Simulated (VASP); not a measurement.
# TiPd (Pm-3m) in VASP: single point with PBEsol

Aim: the single point of TiPd with PBEsol.

Everything below comes from runs of VASP 6.6.1. Logs are shortened: lines on timing, memory, paths and dates and some standing lists are left out, and cuts for length are marked.

## (1) Starting point

The structure is cubic, space group Pm-3m (No. 221). Conventional cell: a = 3.180 Å, b = 3.180 Å, c = 3.180 Å, α = 90.00°, β = 90.00°, γ = 90.00°. Ti (site symmetry m-3m) is surrounded by 8 Pd at 2.75 Å. Pd (site symmetry m-3m) is surrounded by 8 Ti at 2.75 Å.

## (2) Single point, PBEsol

INCAR reads:

```
PREC = Accurate
ENCUT = 520
EDIFF = 1E-6
ISMEAR = 0
SIGMA = 0.15
LREAL = False
LASPH = True
NELM = 60
ALGO = Normal
ISIF = 2
LWAVE = False
LCHARG = True
GGA = PS
LELF = True
LVHAR = True
NBANDS = 18
```

KPOINTS reads:

```
Automatic mesh
0
Gamma
  16 16 16
```

POSCAR reads:

```
TiPd
1.0
    3.1800000000      0.0000000000      0.0000000000
    0.0000000000      3.1800000000      0.0000000000
    0.0000000000      0.0000000000      3.1800000000
Ti Pd
1 1
Direct
    0.5000000000      0.5000000000      0.5000000000
    0.0000000000      0.0000000000      0.0000000000
```

Potentials or basis: VASP PAW PBE potentials, release 64 (Ti_sv, Pd).

Launch:

```
cat potpaw_PBE.64/Ti_sv/POTCAR potpaw_PBE.64/Pd/POTCAR > POTCAR
mpirun -np 1 vasp_std > vasp.out
```

OUTCAR:

```text
PREC = Accurate
   ENCUT = 520
   EDIFF = 1E-6
   ISMEAR = 0
   LREAL = False
   LASPH = True
   NELM = 60
   ISIF = 2
   GGA = PS

 ion  position               nearest neighbor table
   1  0.500  0.500  0.500-   2 2.75   2 2.75   2 2.75   2 2.75   2 2.75   2 2.75   2 2.75   2 2.75

   2  0.000  0.000  0.000-   1 2.75   1 2.75   1 2.75   1 2.75   1 2.75   1 2.75   1 2.75   1 2.75

  LATTYP: Found a simple cubic cell.
 ALAT       =     3.1800000000

  Lattice vectors:

 A1 = (   3.1800000000,   0.0000000000,   0.0000000000)
 A2 = (   0.0000000000,   3.1800000000,   0.0000000000)
 A3 = (   0.0000000000,   0.0000000000,   3.1800000000)

Analysis of symmetry for initial positions (statically):
=====================================================================
 Subroutine PRICEL returns:
 Original cell was already a primitive cell.

 Routine SETGRP: Setting up the symmetry group for a
 simple cubic supercell.

 Subroutine GETGRP returns: Found 48 space group operations
 (whereof 48 operations were pure point group operations)
 out of a pool of 48 trial point group operations.

The static configuration has the point symmetry O_h .

Analysis of symmetry for dynamics (positions and initial velocities):
=====================================================================
 Subroutine PRICEL returns:
 Original cell was already a primitive cell.

 Routine SETGRP: Setting up the symmetry group for a
 simple cubic supercell.

 Subroutine GETGRP returns: Found 48 space group operations
 (whereof 48 operations were pure point group operations)
 out of a pool of 48 trial point group operations.

The dynamic configuration has the point symmetry O_h .

 Subroutine INISYM returns: Found 48 space group operations
 (whereof 48 operations are pure point group operations),
 and found     1 'primitive' translations

----------------------------------------------------------------------------------------

                                     Primitive cell

  volume of cell :      32.1574

  direct lattice vectors                    reciprocal lattice vectors
     3.180000000  0.000000000  0.000000000     0.314465409  0.000000000  0.000000000
     0.000000000  3.180000000  0.000000000     0.000000000  0.314465409  0.000000000
     0.000000000  0.000000000  3.180000000     0.000000000  0.000000000  0.314465409

  length of vectors
     3.180000000  3.180000000  3.180000000     0.314465409  0.314465409  0.314465409

  position of ions in fractional coordinates (direct lattice)
     0.500000000  0.500000000  0.500000000
     0.000000000  0.000000000  0.000000000

  ion indices of the primitive-cell ions
   primitive index   ion index
                 1           1
                 2           2

----------------------------------------------------------------------------------------

 KPOINTS: Automatic mesh

Automatic generation of k-mesh.
 Grid dimensions read from file:
 generate k-points for:   16   16   16

 Generating k-lattice:

  Cartesian coordinates                     Fractional coordinates (reciprocal lattice)
     0.019654088  0.000000000  0.000000000     0.062500000  0.000000000  0.000000000
     0.000000000  0.019654088  0.000000000     0.000000000  0.062500000  0.000000000
     0.000000000  0.000000000  0.019654088     0.000000000  0.000000000  0.062500000

  Length of vectors
     0.019654088  0.019654088  0.019654088

  Shift w.r.t. Gamma in fractional coordinates (k-lattice)
     0.000000000  0.000000000  0.000000000

 Subroutine IBZKPT returns following result:
 ===========================================

 Found    165 irreducible k-points:

 Following reciprocal coordinates:
            Coordinates               Weight
  0.000000  0.000000  0.000000      1.000000
  0.062500  0.000000  0.000000      6.000000
  0.125000  0.000000  0.000000      6.000000
  0.187500  0.000000  0.000000      6.000000
  0.250000  0.000000  0.000000      6.000000
  0.312500  0.000000  0.000000      6.000000
[... 16 lines left out ...]
  0.437500  0.125000  0.000000     24.000000
  0.500000  0.125000  0.000000     12.000000
 [... further k-points ...]
   k-points           NKPTS =    165   k-points in BZ     NKDIM =    165   number of bands    NBANDS=     18
   number of dos      NEDOS =    301   number of ions     NIONS =      2
   total plane-waves  NPLWV =  13824
   dimension x,y,z NGX =    24 NGY =   24 NGZ =   24
   dimension x,y,z NGXF=    48 NGYF=   48 NGZF=   48
   ions per type =               1   1
   NGX,Y,Z   is equivalent  to a cutoff of  12.55, 12.55, 12.55 a.u.
   NGXF,Y,Z  is equivalent  to a cutoff of  25.09, 25.09, 25.09 a.u.
 SYSTEM =  unknown system
   PREC   = accura    normal or accurate (medium, high low for compatibility)
   ISTART =      0    job   : 0-new  1-cont  2-samecut
   ICHARG =      2    charge: 1-file 2-atom 10-const
   ISPIN  =      1    spin polarized calculation?
   LNONCOLLINEAR =      F non collinear calculations
   LSORBIT =      F    spin-orbit coupling
   LASPH  =      T    aspherical Exc in radial PAW
   ENCUT  =  520.0 eV  38.22 Ry    6.18 a.u.   5.91  5.91  5.91*2*pi/ulx,y,z
   NELM   =     60;   NELMIN=  2; NELMDL= -5     # of ELM steps
   EDIFF  = 0.1E-05   stopping-criterion for ELM
   LREAL  =      F    real-space projection
   EDIFFG = 0.1E-04   stopping-criterion for IOM
   NSW    =      0    number of steps for IOM
   IBRION =     -1    ionic relax: 0-MD 1-quasi-New 2-CG
   NFREE  =      0    steps in history (QN), initial steepest desc. (CG)
   ISIF   =      2    stress and relaxation
   ISYM   =      2    0-nonsym 1-usesym 2-fastsym
   POTIM  = 0.5000    time-step for ionic-motion
   TEBEG  =    0.0;   TEEND  =   0.0 temperature during run
   PSTRESS=    0.0 pullay stress
   NELECT =      22.0000    total number of electrons
   NUPDOWN=      -1.0000    fix difference up-down
   EMIN   =  10.00;   EMAX   =-10.00  energy-range for DOS
   EFERMI =   0.00;   METHOD = LEGACY
   ISMEAR =     0;   SIGMA  =   0.15  broadening in eV -4-tet -1-fermi 0-gaus
   EFERMI_NEDOS =   21; number of points for ismear=-14 and -15
   IALGO  =     38    algorithm
   IMIX   =      4    mixing-type and parameters
     AMIX     =   0.40;   BMIX     =  1.00
     AMIX_MAG =   1.60;   BMIX_MAG =  1.00
  volume/ion in A,a.u.               =      16.08       108.50
  Fermi-wavevector in a.u.,A,eV,Ry     =   1.442520  2.725968 28.311885  2.080865
  Thomas-Fermi vector in A             =   2.561031
   LORBIT       =      0    0 simple, 1 ext, 2 COOP (PROOUT), +10 PAW based schemes
   GGA     = PS    functional components
   LHFCALC =     F    Hartree Fock is set to
   AEXX    =    0.0000 exact exchange contribution
   IVDW    =     0    specifies the selected vdW correction
   LEPSILON=     F    determine dielectric tensor
   LRPA    =     F    only Hartree local field effects (RPA)
 non-spin polarized calculation
 Gauss-broadening in eV      SIGMA  =   0.15
  energy-cutoff  :      520.00
  volume of cell :       32.16
 maximum number of plane-waves:       912
 NGX is ok and might be reduce to    24
   NGX = 11   NGY = 11   NGZ = 11

 number of electron      21.9999991 magnetization

 Free energy of the ion-electron system (eV)
  ---------------------------------------------------
  ext. energy  EPLUGINS =         0.00000000
  ---------------------------------------------------
  free energy    TOTEN  =       -15.23982273 eV

  energy without entropy =      -15.20326897  energy(sigma->0) =      -15.22154585

 E-fermi :   9.4886     XC(G=0): -12.4457

 val. band max:        9.4862686401   @ k =   0.3750   0.0625   0.0000
 cond. band min:       9.4923302457   @ k =   0.5000   0.1875   0.1250
 fundamental gap:      0.0060616057
 Fermi energy:         9.4885539440

 k-point     1 :       0.0000    0.0000    0.0000
  band No.  band energies     occupation
      1     -47.8337      2.00000
      2     -24.0821      2.00000
      3     -24.0821      2.00000
      4     -24.0821      2.00000
      5       2.1676      2.00000
      6       4.4041      2.00000
[... 10 lines left out ...]
     17      17.4043      0.00000
     18      17.4043      0.00000

 k-point     2 :       0.0625    0.0000    0.0000
  band No.  band energies     occupation
      1     -47.8331      2.00000
      2     -24.0883      2.00000
      3     -24.0818      2.00000
      4     -24.0818      2.00000
      5       2.2384      2.00000
      6       4.4303      2.00000
[... 10 lines left out ...]
     17      17.5882      0.00000
     18      17.5882      0.00000

 k-point     3 :       0.1250    0.0000    0.0000
  band No.  band energies     occupation
      1     -47.8315      2.00000
      2     -24.1059      2.00000
      3     -24.0808      2.00000
      4     -24.0808      2.00000
      5       2.4470      2.00000
      6       4.5072      2.00000
[... 10 lines left out ...]
     17      18.1017      0.00000
     18      18.1017      0.00000

 k-point     4 :       0.1875    0.0000    0.0000
  band No.  band energies     occupation
      1     -47.8291      2.00000
      2     -24.1322      2.00000
      3     -24.0793      2.00000
      4     -24.0793      2.00000
      5       2.7817      2.00000
      6       4.6290      2.00000
[... 10 lines left out ...]
     17      18.8649      0.00000
     18      18.8649      0.00000

 k-point     5 :       0.2500    0.0000    0.0000
  band No.  band energies     occupation
      1     -47.8263      2.00000
      2     -24.1630      2.00000
      3     -24.0775      2.00000
      4     -24.0775      2.00000
      5       3.2190      2.00000
      6       4.7848      2.00000
[... 10 lines left out ...]
     17      19.8040      0.00000
     18      19.8040      0.00000

 k-point     6 :       0.3125    0.0000    0.0000
  band No.  band energies     occupation
      1     -47.8234      2.00000
      2     -24.1937      2.00000
      3     -24.0758      2.00000
      4     -24.0758      2.00000
      5       3.7153      2.00000
      6       4.9574      2.00000
[... 10 lines left out ...]
     17      20.8641      0.00000
     18      20.8641      0.00000

 k-point     7 :       0.3750    0.0000    0.0000
  band No.  band energies     occupation
      1     -47.8210      2.00000
      2     -24.2197      2.00000
      3     -24.0743      2.00000
      4     -24.0743      2.00000
      5       4.1914      2.00000
      6       5.1210      2.00000
[... 10 lines left out ...]
     17      22.0012      0.00000
     18      22.0012      0.00000

 k-point     8 :       0.4375    0.0000    0.0000
  band No.  band energies     occupation
      1     -47.8194      2.00000
      2     -24.2369      2.00000
      3     -24.0733      2.00000
      4     -24.0733      2.00000
      5       4.5334      2.00000
      6       5.2420      2.00000
[... 10 lines left out ...]
     17      23.1590      0.00000
     18      23.1590      0.00000
[... 229 lines left out ...]
     17      17.5973      0.00000
     18      19.3244      0.00000

 k-point    20 :       0.2500    0.1250    0.0000
  band No.  band energies     occupation
      1     -47.8243      2.00000
      2     -24.1606      2.00000
      3     -24.0999      2.00000
      4     -24.0757      2.00000
      5       3.4375      2.00000
      6       4.8725      2.00000
[... 10 lines left out ...]
     17      18.3668      0.00000
     18      20.1624      0.00000

 k-point    21 :       0.3125    0.1250    0.0000
  band No.  band energies     occupation
      1     -47.8215      2.00000
      2     -24.1908      2.00000
      3     -24.0978      2.00000
      4     -24.0738      2.00000
      5       3.8891      2.00000
      6       5.0222      2.00000
[... 10 lines left out ...]
     17      19.2101      0.00000
     18      21.1378      0.00000

 k-point    22 :       0.3750    0.1250    0.0000
  band No.  band energies     occupation
      1     -47.8191      2.00000
      2     -24.2162      2.00000
      3     -24.0959      2.00000
      4     -24.0722      2.00000
      5       4.3150      2.00000
      6       5.1661      2.00000
[... 10 lines left out ...]
     17      20.0690      0.00000
     18      22.2084      0.00000

 k-point    23 :       0.4375    0.1250    0.0000
  band No.  band energies     occupation
      1     -47.8176      2.00000
      2     -24.2332      2.00000
      3     -24.0947      2.00000
      4     -24.0711      2.00000
      5       4.6295      2.00000
      6       5.2882      2.00000
[... 10 lines left out ...]
     17      20.8951      0.00000
     18      22.7829      0.00000

 k-point    24 :       0.5000    0.1250    0.0000
  band No.  band energies     occupation
      1     -47.8170      2.00000
      2     -24.2392      2.00000
      3     -24.0943      2.00000
      4     -24.0707      2.00000
      5       4.7492      2.00000
      6       5.3789      2.00000
[... 10 lines left out ...]
     17      21.4411      0.00000
     18      22.2442      0.00000

 [... further k-points ...]

------------------------ aborting loop because EDIFF is reached ----------------------------------------

  FORCE on cell =-STRESS in cart. coord.  units (eV):
  Direction    XX          YY          ZZ          XY          YZ          ZX
  --------------------------------------------------------------------------------------
  -------------------------------------------------------------------------------------
  Total       -1.4030796     -1.4030796     -1.4030796     -0.0000000      0.0000000     -0.0000000
  in kB      -69.9055277    -69.9055277    -69.9055277     -0.0000000      0.0000000     -0.0000000
  external PRESSURE =     -69.9055277 kB  Pullay stress =       0.0000000 kB

 VOLUME and BASIS-vectors are now :
 -----------------------------------------------------------------------------
  energy-cutoff  :      520.00
  volume of cell :       32.16
      direct lattice vectors                 reciprocal lattice vectors
     3.180000000  0.000000000  0.000000000     0.314465409  0.000000000  0.000000000
     0.000000000  3.180000000  0.000000000     0.000000000  0.314465409  0.000000000
     0.000000000  0.000000000  3.180000000     0.000000000  0.000000000  0.314465409

 POSITION                                       TOTAL-FORCE (eV/Angst)
 -----------------------------------------------------------------------------------
      1.59000      1.59000      1.59000         0.000000      0.000000      0.000000
      0.00000      0.00000      0.00000         0.000000      0.000000      0.000000
 -----------------------------------------------------------------------------------
    total drift:                                0.000000      0.000000     -0.000000

  FREE ENERGIE OF THE ION-ELECTRON SYSTEM (eV)
  ---------------------------------------------------
  free  energy   TOTEN  =       -15.2398227327 eV

  energy  without entropy=      -15.2032689744  energy(sigma->0) =      -15.22154585
```

Run time: 44 s. Hardware: 1 thread of Intel Xeon Platinum 8488C (Sapphire Rapids), shared host; peak memory 0.22 GiB.

What came out:

```yaml
Free_energy: -15.2398 eV
Pressure: -7.0 GPa
Band_gap_on_the_k_mesh: none (metal or under the smearing width)
```

Caveat: the PAW data sets were made with another functional, which shifts forces and pressure a little.
